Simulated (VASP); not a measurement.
# CsRb3 (Fm-3m) in VASP: single point with PBEsol

Aim: the single point of CsRb3 with PBEsol.

All numbers are computed with VASP 6.6.1; they aren't measurements. Logs are shortened: lines on timing, memory, paths and dates and some standing lists are left out, and cuts for length are marked.

### Step 1. The cell of the first run

It takes space group Fm-3m (No. 225, cubic). Conventional cell: a = 11.697 Å, b = 11.697 Å, c = 11.697 Å, α = 90.00°, β = 90.00°, γ = 90.00°.

### Step 2. Single point, PBEsol

Input file POSCAR:

```
CsRb3
1.0
    8.2709090000      0.0000000000      0.0000000000
    4.1354545000      7.1628173064      0.0000000000
    4.1354545000      2.3876057688      6.7531689197
Cs Rb
1 3
Direct
    0.0000000000      0.0000000000      0.0000000000
    0.2500000000      0.2500000000      0.2500000000
    0.7500000000      0.7500000000      0.7500000000
    0.5000000000      0.5000000000      0.5000000000
```

Input file INCAR.step1:

```
SYSTEM = CsRb3
PREC = Accurate ; ENCUT = 400
EDIFF = 1E-6 ; ISMEAR = -1
SIGMA = 0.1 ; LREAL = .FALSE.
LASPH = .TRUE. ; NELM = 120
ALGO = Normal ; ISIF = 2
LWAVE = .FALSE. ; LCHARG = .TRUE.
GGA = PS ; NBANDS = 26
GGA_COMPAT = .FALSE. ; NEDOS = 2001
LORBIT = 11
```

Input file KPOINTS.step1:

```
Automatic mesh
0
G
  3 3 3
  0 0 0
```

Input file INCAR.step2:

```
SYSTEM = CsRb3
PREC = Accurate ; ENCUT = 400
EDIFF = 1E-6 ; ISMEAR = -5
SIGMA = 0.1 ; LREAL = .FALSE.
LASPH = .TRUE. ; NELM = 120
ALGO = Normal ; ISIF = 2
LWAVE = .FALSE. ; LCHARG = .FALSE.
GGA = PS ; LORBIT = 11
NBANDS = 26 ; NEDOS = 2001
ICHARG = 11 ; GGA_COMPAT = .FALSE.
```

Input file KPOINTS.step2:

```
Automatic mesh
0
G
  5 5 5
  0 0 0
```

Potentials or basis: VASP PAW PBE potentials, release 64 (Cs_sv, Rb_sv).

Started as:

```sh
cat potpaw_PBE.64/Cs_sv/POTCAR potpaw_PBE.64/Rb_sv/POTCAR > POTCAR
cp INCAR.step1 INCAR
cp KPOINTS.step1 KPOINTS
mpirun -np 1 vasp_std > vasp.out
cp INCAR.step2 INCAR
cp KPOINTS.step2 KPOINTS
mpirun -np 1 vasp_std > vasp.out
```

OUTCAR:

```text
SYSTEM = CsRb3
   PREC = Accurate
   ENCUT = 400
   EDIFF = 1E-6
   ISMEAR = -5
   LREAL = .FALSE.
   LASPH = .TRUE.
   NELM = 120
   ISIF = 2
   GGA = PS
   LORBIT = 11
   ICHARG = 11

 ion  position               nearest neighbor table
   1  0.000  0.000  0.000-
   2  0.250  0.250  0.250-   4 5.06   4 5.06   4 5.06   4 5.06
   3  0.750  0.750  0.750-   4 5.06   4 5.06   4 5.06   4 5.06
   4  0.500  0.500  0.500-   2 5.06   2 5.06   3 5.06   3 5.06   3 5.06   2 5.06   2 5.06   3 5.06

  LATTYP: Found a face centered cubic cell.
 ALAT       =    11.6968316810

  Lattice vectors:

 A1 = (   8.2709090000,   0.0000000000,   0.0000000000)
 A2 = (   4.1354545000,   7.1628173064,   0.0000000000)
 A3 = (   4.1354545000,   2.3876057688,   6.7531689197)

Analysis of symmetry for initial positions (statically):
=====================================================================
 Subroutine PRICEL returns:
 Original cell was already a primitive cell.

 Routine SETGRP: Setting up the symmetry group for a
 face centered cubic supercell.

 Subroutine GETGRP returns: Found 48 space group operations
 (whereof 48 operations were pure point group operations)
 out of a pool of 48 trial point group operations.

The static configuration has the point symmetry O_h .

Analysis of symmetry for dynamics (positions and initial velocities):
=====================================================================
 Subroutine PRICEL returns:
 Original cell was already a primitive cell.

 Routine SETGRP: Setting up the symmetry group for a
 face centered cubic supercell.

 Subroutine GETGRP returns: Found 48 space group operations
 (whereof 48 operations were pure point group operations)
 out of a pool of 48 trial point group operations.

The dynamic configuration has the point symmetry O_h .

 Subroutine INISYM returns: Found 48 space group operations
 (whereof 48 operations are pure point group operations),
 and found     1 'primitive' translations

----------------------------------------------------------------------------------------

                                     Primitive cell

  volume of cell :     400.0781

  direct lattice vectors                    reciprocal lattice vectors
[... 82 lines left out ...]
   IBRION =     -1    ionic relax: 0-MD 1-quasi-New 2-CG
   NFREE  =      0    steps in history (QN), initial steepest desc. (CG)
   ISIF   =      2    stress and relaxation
   ISYM   =      2    0-nonsym 1-usesym 2-fastsym
   POTIM  = 0.5000    time-step for ionic-motion
   TEBEG  =    0.0;   TEEND  =   0.0 temperature during run
   PSTRESS=    0.0 pullay stress
   NELECT =      36.0000    total number of electrons
   NUPDOWN=      -1.0000    fix difference up-down
   EMIN   =  10.00;   EMAX   =-10.00  energy-range for DOS
   EFERMI =   0.00;   METHOD = LEGACY
   ISMEAR =    -5;   SIGMA  =   0.10  broadening in eV -4-tet -1-fermi 0-gaus
   EFERMI_NEDOS =   21; number of points for ismear=-14 and -15
   IALGO  =     38    algorithm
   IMIX   =      4    mixing-type and parameters
     AMIX     =   0.40;   BMIX     =  1.00
     AMIX_MAG =   1.60;   BMIX_MAG =  1.00
  volume/ion in A,a.u.               =     100.02       674.96
  Fermi-wavevector in a.u.,A,eV,Ry     =   0.733602  1.386308  7.322282  0.538173
  Thomas-Fermi vector in A             =   1.826351
   LORBIT       =     11    0 simple, 1 ext, 2 COOP (PROOUT), +10 PAW based schemes
   GGA     = PS    functional components
   LHFCALC =     F    Hartree Fock is set to
   AEXX    =    0.0000 exact exchange contribution
   IVDW    =     0    specifies the selected vdW correction
   LEPSILON=     F    determine dielectric tensor
   LRPA    =     F    only Hartree local field effects (RPA)
 non-spin polarized calculation
 Fermi weights with tetrahedron method with Bloechl corrections
  energy-cutoff  :      400.00
  volume of cell :      400.08
 maximum number of plane-waves:      7343
 NGX is ok and might be reduce to    54

 number of electron      36.0000000 magnetization

 Free energy of the ion-electron system (eV)
  ---------------------------------------------------
  ext. energy  EPLUGINS =         0.00000000
  ---------------------------------------------------
  free energy    TOTEN  =        -3.99713034 eV

  energy without entropy =       -3.99713034  energy(sigma->0) =       -3.99713034

 E-fermi :  -0.0018     XC(G=0):  -5.4331

 val. band max:       -0.0928963109   @ k =   0.4000   0.4000  -0.0000
 cond. band min:       0.1114382967   @ k =  -0.4000   0.4000   0.2000
 fundamental gap:      0.2043346076
 Fermi energy:        -0.0018076442

 k-point     1 :       0.0000    0.0000    0.0000
  band No.  band energies     occupation
      1     -28.9085      2.00000
      2     -28.9081      2.00000
      3     -28.8514      2.00000
      4     -23.8144      2.00000
      5     -13.0013      2.00000
      6     -13.0013      2.00000
[... 279 lines left out ...]
     25       2.1154      0.00000
     26       2.3031      0.00000

------------------------ aborting loop because EDIFF is reached ----------------------------------------

  FORCE on cell =-STRESS in cart. coord.  units (eV):
  Direction    XX          YY          ZZ          XY          YZ          ZX
  --------------------------------------------------------------------------------------
  -------------------------------------------------------------------------------------
  Total       -0.5268445     -0.5268445     -0.5268445     -0.0000000     -0.0000000      0.0000000
  in kB       -2.1098340     -2.1098340     -2.1098340     -0.0000000     -0.0000000      0.0000000
  external PRESSURE =      -2.1098340 kB  Pullay stress =       0.0000000 kB

 VOLUME and BASIS-vectors are now :
 -----------------------------------------------------------------------------
  energy-cutoff  :      400.00
  volume of cell :      400.08
      direct lattice vectors                 reciprocal lattice vectors
     8.270909000  0.000000000  0.000000000     0.120905695 -0.069804935 -0.049359543
     4.135454500  7.162817306  0.000000000     0.000000000  0.139609871 -0.049359543
     4.135454500  2.387605769  6.753168920     0.000000000  0.000000000  0.148078630

 POSITION                                       TOTAL-FORCE (eV/Angst)
 -----------------------------------------------------------------------------------
      0.00000      0.00000      0.00000        -0.000000     -0.000000     -0.000000
      4.13545      2.38761      1.68829         0.000000     -0.000000     -0.000000
     12.40636      7.16282      5.06488        -0.000000      0.000000      0.000000
      8.27091      4.77521      3.37658        -0.000000     -0.000000     -0.000000
 -----------------------------------------------------------------------------------
    total drift:                                0.000000      0.000000      0.000000

  FREE ENERGIE OF THE ION-ELECTRON SYSTEM (eV)
  ---------------------------------------------------
  free  energy   TOTEN  =        -3.9971303367 eV

  energy  without entropy=       -3.9971303367  energy(sigma->0) =       -3.99713034

 total charge

# of ion       s       p       d       tot
------------------------------------------
    1        1.868   4.677   0.012   6.558
    2        1.965   5.326   0.004   7.295
    3        1.965   5.326   0.004   7.295
    4        1.960   5.329   0.004   7.293
--------------------------------------------------
tot          7.757  20.659   0.024  28.441
```

It took 2.9 min on 1 thread of Intel Xeon (Emerald Rapids), shared host; peak memory 0.38 GiB.

What came out:

* Valence electrons inside the program's atomic spheres: Cs 6.56; Rb 7.29

Caveat: the PAW data sets were made with another functional, which shifts forces and pressure a little; spin-orbit coupling is left out, which moves the levels of the heavy elements.
